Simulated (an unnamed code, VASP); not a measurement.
# Cross-check of CuF2 (CuF2 monolayer) between VASP and the unnamed code, part 2 of 3

Aim: how closely do two programs agree when they are given the same cell, functional and k mesh? The cell is taken from a series of runs on this material, whose earlier steps may have relaxed, scaled, displaced or heated it; both programs get it as it stands.

VASP 6.6.1 and the unnamed code.

So far: The structure; the unnamed code: single point, LDA, DFT+U, pair 1.

### 3. VASP: single point, LDA, DFT+U, pair 1

Level of this step: LDA, DFT+U (Cu d 3 eV), spin-polarised from a ferrimagnetic start; plane waves and PAW (Cu, F) (VASP).

The same cell, functional (in two slightly different forms), mesh and smearing now go to VASP, with its own data sets.

Lines of VASP's logs that name or quote its potential files are left out.

Input file INCAR:

```
SYSTEM = CuF2
PREC = Accurate
ENCUT = 520
EDIFF = 1E-06
NELM = 200
ISMEAR = -1
SIGMA = 0.05
LREAL = .FALSE.
ALGO = Normal
GGA = PW92
NBANDS = 52
ISPIN = 2
MAGMOM = 0.63 0.63 -0.66 0.08 0.08 -0.08 0.08 -0 -0
LDAU = .TRUE.
LDAUTYPE = 2
LDAUL = 2 -1
LDAUU = 3 0
LDAUJ = 0 0
LDAUPRINT = 1
LASPH = .TRUE.
LMAXMIX = 4
LORBIT = 11
LWAVE = .FALSE.
LCHARG = .FALSE.
ISIF = 2
GGA_COMPAT = .FALSE.
KPAR = 2
```

Input file POSCAR:

```
CuF2
1.0
    3.7327980000      0.0000000000      0.0000000000
    0.0000000000     11.1983940000      0.0000000000
    0.0000000000      0.0000000000     15.0000000000
Cu F
3 6
Direct
    0.0000000000      0.0000000000      0.5000000000
    0.0000000000      0.3333333333      0.5000000000
    0.0000000000      0.6666666667      0.5000000000
    0.5000000000      0.0000000000      0.5000000000
    0.5000000000      0.3333333333      0.5000000000
    0.5000000000      0.6666666667      0.5000000000
    0.0000000000      0.1666666667      0.5000000000
    0.0000000000      0.5000000000      0.5000000000
    0.0000000000      0.8333333333      0.5000000000
```

Input file KPOINTS:

```
Automatic mesh
0
Gamma
9 3 1
0 0 0
```

PAW data sets: Cu and F (LDA family, release 64).

Command:

```bash
> mpirun -np 2 vasp_std
```

Numbers of over 12 decimals in the logs are rounded to 6 here.

The program printed:

```text
[banner, memory and clock lines left out]
running    2 mpi-ranks, on    1 nodes
 distrk:  each k-point on    1 cores,    2 groups
 distr:  one band on    1 cores,    1 groups

 POSCAR found type information on POSCAR CuF
 POSCAR found :  2 types and       9 ions
|                                                                             |
|               ----> ADVICE to this user running VASP <----                  |
|                                                                             |
|     You enforced a specific xc type in the INCAR file but a different       |
|     [... a line on the potential file left out ...]
|     I HOPE YOU KNOW WHAT YOU ARE DOING!                                     |
|                                                                             |

 LDA part: xc-table for (Slater(with rela. corr.)+PW92), standard interpolation
 POSCAR, INCAR and KPOINTS ok, starting setup
 FFT: planning ... GRIDC
 FFT: planning ... GRID_SOFT
 FFT: planning ... GRID
 WAVECAR not read
 entering main loop
       N       E                     dE             d eps       ncg     rms          rms(c)
DAV:   1     0.843576135471E+03    0.84358E+03   -0.27801E+04  2080   0.117E+03
DAV:   2     0.143124561222E+03   -0.70045E+03   -0.61769E+03  2504   0.308E+02
DAV:   3    -0.339994031966E+02   -0.17712E+03   -0.17383E+03  3072   0.183E+02
DAV:   4    -0.444249082383E+02   -0.10426E+02   -0.10400E+02  2928   0.588E+01
DAV:   5    -0.445783324210E+02   -0.15342E+00   -0.15311E+00  2952   0.786E+00    0.182E+01
DAV:   6    -0.376549103747E+02    0.69234E+01   -0.54045E+01  3252   0.102E+02    0.792E+00
DAV:   7    -0.370238116308E+02    0.63110E+00   -0.67529E+00  2988   0.599E+01    0.417E+00
DAV:   8    -0.370566994673E+02   -0.32888E-01   -0.18270E+00  3144   0.232E+01    0.294E+00
DAV:   9    -0.369701502046E+02    0.86549E-01   -0.48712E-01  3188   0.190E+01    0.159E+00
DAV:  10    -0.369206823666E+02    0.49468E-01   -0.26177E-01  3436   0.124E+01    0.103E+00
DAV:  11    -0.369417880717E+02   -0.21106E-01   -0.63090E-02  3056   0.254E+00    0.549E-01
DAV:  12    -0.369515133710E+02   -0.97253E-02   -0.17704E-02  2968   0.193E+00    0.230E-01
DAV:  13    -0.369549696653E+02   -0.34563E-02   -0.37717E-03  2888   0.139E+00    0.136E-01
DAV:  14    -0.369576340874E+02   -0.26644E-02   -0.11763E-03  2972   0.563E-01    0.704E-02
[...]
DAV:  21    -0.369618907117E+02   -0.17591E-03   -0.69944E-06  2624   0.396E-02    0.578E-03
DAV:  22    -0.369620683710E+02   -0.17766E-03   -0.97344E-06  2600   0.258E-02    0.409E-03
DAV:  23    -0.369621442754E+02   -0.75904E-04   -0.22072E-06  2040   0.177E-02    0.322E-03
DAV:  24    -0.369622041945E+02   -0.59919E-04   -0.35497E-06  2136   0.176E-02    0.190E-03
DAV:  25    -0.369622277908E+02   -0.23596E-04   -0.84504E-07  1760   0.765E-03    0.177E-03
DAV:  26    -0.369622386016E+02   -0.10811E-04   -0.49158E-07  1532   0.572E-03    0.923E-04
DAV:  27    -0.369622423847E+02   -0.37831E-05   -0.26303E-07  1652   0.377E-03    0.683E-04
DAV:  28    -0.369622432022E+02   -0.81749E-06   -0.79656E-08  1664   0.362E-03
   1 F= -.36962243E+02 E0= -.36960105E+02  d E =-.427619E-02  mag=     0.9727
```

OUTCAR, selected parts (step 3):

```text
ion  position               nearest neighbor table
   1  0.000  0.000  0.500-   4 1.87   4 1.87   9 1.87   7 1.87
   2  0.000  0.333  0.500-   7 1.87   5 1.87   5 1.87   8 1.87
   3  0.000  0.667  0.500-   9 1.87   6 1.87   6 1.87   8 1.87
   4  0.500  0.000  0.500-   1 1.87   1 1.87
   5  0.500  0.333  0.500-   2 1.87   2 1.87
   6  0.500  0.667  0.500-   3 1.87   3 1.87
   7  0.000  0.167  0.500-   2 1.87   1 1.87
   8  0.000  0.500  0.500-   2 1.87   3 1.87
   9  0.000  0.833  0.500-   3 1.87   1 1.87

  LATTYP: Found a simple orthorhombic cell.
 ALAT       =     3.7327980000
 B/A-ratio  =     3.0000000000
 C/A-ratio  =     4.0184333575

 Subroutine GETGRP returns: Found  8 space group operations
 (whereof  8 operations were pure point group operations)

The static configuration has the point symmetry D_2h.

 Found     10 irreducible k-points:

   k-points           NKPTS =     10   k-points in BZ     NKDIM =     10   number of bands    NBANDS=     52

   dimension x,y,z NGX =    28 NGY =   84 NGZ =  112
   dimension x,y,z NGXF=    56 NGYF=  168 NGZF=  224

   ENCUT  =  520.0 eV  38.22 Ry    6.18 a.u.   6.94 20.82 27.89*2*pi/ulx,y,z

   NELECT =      75.0000    total number of electrons

 k-points in reciprocal lattice and weights: Automatic mesh
   0.00000000  0.00000000  0.00000000       0.037
   0.11111111  0.00000000  0.00000000       0.074
   0.22222222  0.00000000  0.00000000       0.074
   0.33333333  0.00000000  0.00000000       0.074
   0.44444444  0.00000000  0.00000000       0.074
   0.00000000  0.33333333  0.00000000       0.074
   0.11111111  0.33333333  0.00000000       0.148
   0.22222222  0.33333333  0.00000000       0.148
   0.33333333  0.33333333  0.00000000       0.148
   0.44444444  0.33333333  0.00000000       0.148

atom =   1  type =  1  l = 2

 onsite density matrix

spin component  1

  0.9849  0.0000  0.0000  0.0000  0.0000
  0.0000  0.9768  0.0000  0.0000  0.0000
  0.0000  0.0000  0.9598  0.0000 -0.0009
  0.0000  0.0000  0.0000  0.9768  0.0000
  0.0000  0.0000 -0.0009  0.0000  1.0190

spin component  2

  0.9840  0.0000  0.0000  0.0000  0.0000
  0.0000  0.9756  0.0000  0.0000  0.0000
  0.0000  0.0000  0.9543  0.0000 -0.0083
  0.0000  0.0000  0.0000  0.9756  0.0000
  0.0000  0.0000 -0.0083  0.0000  0.3060

 occupancies and eigenvectors

  o =  0.3059  v =  0.0000  0.0000  0.0000  0.0000  0.0000  0.0000  0.0000 -0.0127  0.0000 -0.9999      0.0000  0.0000  0.0000  0.0000  0.0000  0.0000  0.0000  0.0000  0.0000  0.0000
  o =  0.9544  v =  0.0000  0.0000  0.0000  0.0000  0.0000  0.0000  0.0000 -0.9999  0.0000  0.0127      0.0000  0.0000  0.0000  0.0000  0.0000  0.0000  0.0000  0.0000  0.0000  0.0000
  o =  0.9597  v =  0.0000  0.0000 -0.9999  0.0000 -0.0150  0.0000  0.0000  0.0000  0.0000  0.0000      0.0000  0.0000  0.0000  0.0000  0.0000  0.0000  0.0000  0.0000  0.0000  0.0000
  o =  0.9756  v =  0.0000  0.0000  0.0000  0.0000  0.0000  0.0000  1.0000  0.0000  0.0000  0.0000      0.0000  0.0000  0.0000  0.0000  0.0000  0.0000  0.0000  0.0000  0.0000  0.0000
  o =  0.9756  v =  0.0000  0.0000  0.0000  0.0000  0.0000  0.0000  0.0000  0.0000  1.0000  0.0000      0.0000  0.0000  0.0000  0.0000  0.0000  0.0000  0.0000  0.0000  0.0000  0.0000
  o =  0.9768  v =  0.0000  0.0000  0.0000  1.0000  0.0000  0.0000  0.0000  0.0000  0.0000  0.0000      0.0000  0.0000  0.0000  0.0000  0.0000  0.0000  0.0000  0.0000  0.0000  0.0000
  o =  0.9768  v =  0.0000  1.0000  0.0000  0.0000  0.0000  0.0000  0.0000  0.0000  0.0000  0.0000      0.0000  0.0000  0.0000  0.0000  0.0000  0.0000  0.0000  0.0000  0.0000  0.0000
  o =  0.9840  v =  0.0000  0.0000  0.0000  0.0000  0.0000  1.0000  0.0000  0.0000  0.0000  0.0000      0.0000  0.0000  0.0000  0.0000  0.0000  0.0000  0.0000  0.0000  0.0000  0.0000
  o =  0.9849  v =  1.0000  0.0000  0.0000  0.0000  0.0000  0.0000  0.0000  0.0000  0.0000  0.0000      0.0000  0.0000  0.0000  0.0000  0.0000  0.0000  0.0000  0.0000  0.0000  0.0000
  o =  1.0190  v =  0.0000  0.0000 -0.0150  0.0000  0.9999  0.0000  0.0000  0.0000  0.0000  0.0000      0.0000  0.0000  0.0000  0.0000  0.0000  0.0000  0.0000  0.0000  0.0000  0.0000

atom =   2  type =  1  l = 2

 onsite density matrix

spin component  1

spin component  2

 occupancies and eigenvectors

  o =  0.3059  v =  0.0000  0.0000  0.0000  0.0000  0.0000  0.0000  0.0000 -0.0127  0.0000 -0.9999      0.0000  0.0000  0.0000  0.0000  0.0000  0.0000  0.0000  0.0000  0.0000  0.0000
[...]
o =  0.9755  v =  0.0000  0.0000  0.0000  1.0000 -0.0000  0.0000  0.0000  0.0000  0.0000  0.0000      0.0000  0.0000  0.0000  0.0000  0.0000  0.0000  0.0000  0.0000  0.0000  0.0000
  o =  0.9767  v =  0.0000  0.0000  0.0000  0.0000  0.0000  0.0000  0.0000  0.0000 -1.0000 -0.0000      0.0000  0.0000  0.0000  0.0000  0.0000  0.0000  0.0000  0.0000  0.0000  0.0000
  o =  0.9768  v =  0.0000  0.0000  0.0000  0.0000  0.0000  0.0000  1.0000  0.0000  0.0000  0.0000      0.0000  0.0000  0.0000  0.0000  0.0000  0.0000  0.0000  0.0000  0.0000  0.0000
  o =  0.9839  v =  1.0000  0.0000  0.0000  0.0000  0.0000  0.0000  0.0000  0.0000  0.0000  0.0000      0.0000  0.0000  0.0000  0.0000  0.0000  0.0000  0.0000  0.0000  0.0000  0.0000
  o =  0.9848  v =  0.0000  0.0000  0.0000  0.0000  0.0000  1.0000  0.0000  0.0000  0.0000  0.0000      0.0000  0.0000  0.0000  0.0000  0.0000  0.0000  0.0000  0.0000  0.0000  0.0000
  o =  1.0103  v =  0.0000  0.0000  0.0000  0.0000  0.0000  0.0000  0.0000  0.0397  0.0000 -0.9992      0.0000  0.0000  0.0000  0.0000  0.0000  0.0000  0.0000  0.0000  0.0000  0.0000

 average (electrostatic) potential at core
       1 -76.8737       2 -76.8737       3 -76.8899       4 -83.2221       5 -83.2221
       6 -83.2951       7 -83.1468       8 -83.3540       9 -83.3540

 E-fermi :  -5.6064

 spin component 1
 k-point     1 :       0.0000    0.0000    0.0000
  band No.  band energies     occupation
    ...
     34      -7.4709      1.00000
     35      -7.2024      1.00000
     36      -7.1667      1.00000
     37      -7.0967      1.00000
     38      -7.0676      1.00000
     39      -5.3268      0.00372
     40      -1.4618      0.00000
     41       0.1991      0.00000
     42       0.2477      0.00000
     43       0.5745      0.00000
    ...

 k-point     2 :       0.1111    0.0000    0.0000
  band No.  band energies     occupation
    ...
     34      -7.3006      1.00000
     35      -7.1955      1.00000
     36      -7.1906      1.00000
     37      -7.0655      1.00000
     38      -7.0313      1.00000
     39      -5.0708      0.00002
     40      -1.2409      0.00000
     41       0.3392      0.00000
     42       0.3819      0.00000
     43       0.6711      0.00000
    ...

 k-point     3 :       0.2222    0.0000    0.0000
  band No.  band energies     occupation
    ...
     34      -7.2108      1.00000
     35      -7.1951      1.00000
     36      -7.1548      1.00000
     37      -7.0594      1.00000
     38      -6.5348      1.00000
     39      -4.5291      0.00000
     40      -0.6309      0.00000
     41       0.7587      0.00000
     42       0.7908      0.00000
     43       0.9517      0.00000
    ...

 k-point     4 :       0.3333    0.0000    0.0000
  band No.  band energies     occupation
    ...
     34      -7.0801      1.00000
     35      -7.0526      1.00000
     36      -7.0480      1.00000
     37      -6.9297      1.00000
     38      -5.9845      0.99948
     39      -4.0393      0.00000
     40       0.2275      0.00000
     41       1.3784      0.00000
     42       1.4302      0.00000
     43       1.4607      0.00000
    ...

 k-point     5 :       0.4444    0.0000    0.0000
  band No.  band energies     occupation
    ...
     34      -7.0111      1.00000
     35      -6.9539      1.00000
     36      -6.9022      1.00000
     37      -6.7318      1.00000
     38      -5.6828      0.82179
     39      -3.7726      0.00000
     40       1.0898      0.00000
     41       1.8113      0.00000
     42       2.0632      0.00000
     43       2.0836      0.00000
    ...

 k-point     6 :       0.0000    0.3333    0.0000
  band No.  band energies     occupation
    ...
     34      -7.5124      1.00000
     35      -7.4379      1.00000
     36      -7.3395      1.00000
     37      -7.0058      1.00000
     38      -6.9454      1.00000
     39      -5.3246      0.00355
     40      -1.2415      0.00000
     41      -0.6331      0.00000
     42       0.6710      0.00000
     43       0.9527      0.00000
    ...

  Total       -6.7402556     -6.5780018     -0.2578770      0.0000000      0.0000000      0.0000000
  in kB      -17.2228672    -16.8082724     -0.6589338      0.0000000      0.0000000      0.0000000
  external PRESSURE =     -11.5633578 kB  Pullay stress =       0.0000000 kB

  energy-cutoff  :      520.00
  volume of cell :      627.02
      direct lattice vectors                 reciprocal lattice vectors
     3.732798000  0.000000000  0.000000000     0.267895557  0.000000000  0.000000000
     0.000000000 11.198394000  0.000000000     0.000000000  0.089298519  0.000000000
     0.000000000  0.000000000 15.000000000     0.000000000  0.000000000  0.066666667

 POSITION                                       TOTAL-FORCE (eV/Angst)
 -----------------------------------------------------------------------------------
      0.00000      0.00000      7.50000         0.000000     -0.092692      0.000000
      0.00000      3.73280      7.50000         0.000000      0.092692      0.000000
      0.00000      7.46560      7.50000         0.000000     -0.000000      0.000000
      1.86640      0.00000      7.50000         0.000000     -0.034693      0.000000
      1.86640      3.73280      7.50000         0.000000      0.034693      0.000000
      1.86640      7.46560      7.50000         0.000000     -0.000000      0.000000
      0.00000      1.86640      7.50000         0.000000     -0.000000      0.000000
      0.00000      5.59920      7.50000         0.000000     -0.031734      0.000000
      0.00000      9.33199      7.50000         0.000000      0.031734      0.000000
 -----------------------------------------------------------------------------------
    total drift:                                0.000000     -0.000002      0.000000

  FREE ENERGIE OF THE ION-ELECTRON SYSTEM (eV)
  ---------------------------------------------------
  free  energy   TOTEN  =       -36.9622432022 eV

  energy  without entropy=      -36.9579670092  energy(sigma->0) =      -36.96010511

 total charge
# of ion       s       p       d       tot
------------------------------------------
    1        0.326   0.363   9.093   9.781
    2        0.326   0.363   9.093   9.781
    3        0.325   0.362   9.099   9.786
    4        1.720   4.343   0.000   6.063
    5        1.720   4.343   0.000   6.063
    6        1.720   4.343   0.000   6.062
    7        1.721   4.345   0.000   6.066
    8        1.723   4.334   0.000   6.057
    9        1.723   4.334   0.000   6.057
--------------------------------------------------
tot         11.303  27.130  27.284  65.717

 magnetization (x)
# of ion       s       p       d       tot
------------------------------------------
    1        0.005   0.006   0.722   0.732
    2        0.005   0.006   0.722   0.732
    3        0.001   0.000  -0.697  -0.696
    4        0.007   0.083   0.000   0.090
    5        0.007   0.083   0.000   0.090
    6       -0.006  -0.075   0.000  -0.081
    7        0.006   0.087   0.000   0.094
    8        0.000   0.003   0.000   0.003
    9        0.000   0.003   0.000   0.003
--------------------------------------------------
tot          0.024   0.196   0.747   0.967

[... 6 further parts left out ...]
```

The magnetic state follows from one typed start and may not be the lowest.

### 4. Side by side

Known differences besides the potentials themselves: VASP starts from the moments at which the unnamed code ended; U acts on the PAW sphere in VASP and on atomic orbitals in the unnamed code, so only states and trends compare; the data sets hold 99 valence electrons in the unnamed code (on its default PAW (the set named soft_2) files) and 75 in VASP; the cutoff is 420 eV in the unnamed code and 520 eV in VASP; VASP's log shows a relativistic correction to its local exchange, the unnamed code's none; site moments are counted in spheres of each program's own size. Total energies have different zeros and are not compared.

Both answers:

```csv
quantity,unnamed code,VASP,difference
total moment (μB),0.78,0.97,-0.19
moment on Cu1 (μB),0.63,0.73,-0.11
moment on Cu2 (μB),0.63,0.73,-0.11
moment on Cu3 (μB),-0.66,-0.70,+0.04
moment on F7 (μB),0.08,0.09,-0.01
moment on F4 (μB),0.08,0.09,-0.01
moment on F5 (μB),0.08,0.09,-0.01
moment on F6 (μB),-0.08,-0.08,0.00
```

Where the cell holds vacuum, a pressure given here is an average over it and none of the material.

### 5. The unnamed code: single point, LDA, DFT+U, pair 2

A single point takes one fixed geometry, so differences don't come from the geometry; what else differs is listed under the comparison.

The cell is taken from a series of runs on this material, whose earlier steps may have relaxed, scaled, displaced or heated it; both programs get it as it stands.

Input file input.yaml:

```yaml
crystal:
  lattice:
    - [3.732798, 0.0, 0.0]
    - [0.0, 11.198394, 0.0]
    - [0.0, 0.0, 15.0]
  atoms:
    - { symbol: Cu, position: [0.0, 0.0, 0.5], spin: 1.0 }
    - { symbol: Cu, position: [0.0, 0.333333333, 0.5], spin: 1.0 }
    - { symbol: Cu, position: [0.0, 0.666666667, 0.5], spin: 1.0 }
    - { symbol: F, position: [0.5, 0.0, 0.5] }
    - { symbol: F, position: [0.5, 0.333333333, 0.5] }
    - { symbol: F, position: [0.5, 0.666666667, 0.5] }
    - { symbol: F, position: [0.0, 0.166666667, 0.5] }
    - { symbol: F, position: [0.0, 0.5, 0.5] }
    - { symbol: F, position: [0.0, 0.833333333, 0.5] }
magnetization:
  spin_polarized: true
kpoints:
  mp_grid: { grid: [9, 3, 1] }
hamiltonian:
  xc: lda
  hubbard:
    sites:
      - { species: Cu, l: d, u_eff: 4.5 }
      - { site: 0, l: d, u_eff: 4.5, starting_ns: [{ spin: up, occupation_matrix: cu1_major }, { spin: down, occupation_matrix: cu1_minor }] }
      - { site: 1, l: d, u_eff: 4.5, starting_ns: [{ spin: up, occupation_matrix: cu1_major }, { spin: down, occupation_matrix: cu1_minor }] }
      - { site: 2, l: d, u_eff: 4.5, starting_ns: [{ spin: up, occupation_matrix: cu1_major }, { spin: down, occupation_matrix: cu1_minor }] }
    projectors: ortho-atomic
    occupation_matrices:
      cu1_major:
        matrix:
          - [0.983, 0.0, 0.0, 0.0, 0.0]
          - [0.0, 0.996, 0.0, 0.0, 0.0]
          - [0.0, 0.0, 0.996, 0.0, 0.0]
          - [0.0, 0.0, 0.0, 0.977, 0.0]
          - [0.0, 0.0, 0.0, 0.0, 0.995]
      cu1_minor:
        matrix:
          - [0.981, 0.0, 0.0, 0.0, 0.0]
          - [0.0, 0.997, 0.0, 0.0, 0.0]
          - [0.0, 0.0, 0.997, 0.0, 0.0]
          - [0.0, 0.0, 0.0, 0.309, 0.0]
          - [0.0, 0.0, 0.0, 0.0, 0.996]
scf:
  occupations: { method: fermi_dirac, width: 0.05 }
output:
  eigenvalues: true
```

Command:

```bash
> dft run input.yaml --threads 4 --pin off --max-ram 8192MiB --backend cpu --events-out ev --progress --plain --runs-dir out
```

The program printed:

```text
[...]
Crystal: 9 atoms, lattice volume = 627.020 Å³
Basis set: ecut = 420 eV, 12235 PW (Γ)
Bands: 62, of which v1, the nominal top of the filled ones, is band 50 counted from 1 (49 counted from 0)
Symmetry: 24 space group operations
[...]
k-points: 10 of 27
[...]
Starting moments: Σ|m| = 3 μB on 3 of 9 sites
[...]
k-point 1 ↑: bands = [... 46 lower, -6.9771, -6.9468, -6.8023, -6.5828, -6.5481, -0.5958, 0.0189, 1.3685, ... 8 higher]
  k-point 2 ↑: bands = [... 46 lower, -6.9468, -6.7398, -6.7398, -6.5416, -6.5416, -0.5958, 1.0212, 1.0212, ... 8 higher]
  k-point 9 ↓: bands = [... 46 lower, -6.3010, -6.1771, -3.8669, -3.2367, -2.2868, 2.0184, 2.3806, 2.5319, ... 8 higher]
Occupation matrices written to <dir>
[key lines of the parts left out:]
SCF converged after 17 iterations
Magnetization: 2.7288 μB (50.8644 up, 48.1356 down)
Free energy (F): -24421.366841 eV
Fermi energy:    -4.907490 eV
```

It took 22 s on 4 threads of Arm Neoverse V2, shared host; peak memory 1.5 GiB.

(Continued in part 3 of 3.)

[Lines on the potential files, build, host, timing and source positions are cut from VASP's logs without a mark.]

[Logs are printed without paths, hosts, clocks, repeated set-up lines and the standing remarks that a program may print on its own settings, such as how far it seeks lower states.]

[Hosts, paths, dates, database ids (printed as entryN), source tags and the programs' standing remarks are cut or masked in the printed files.]

[VASP runs that did not converge can be left out without a line of their own.]
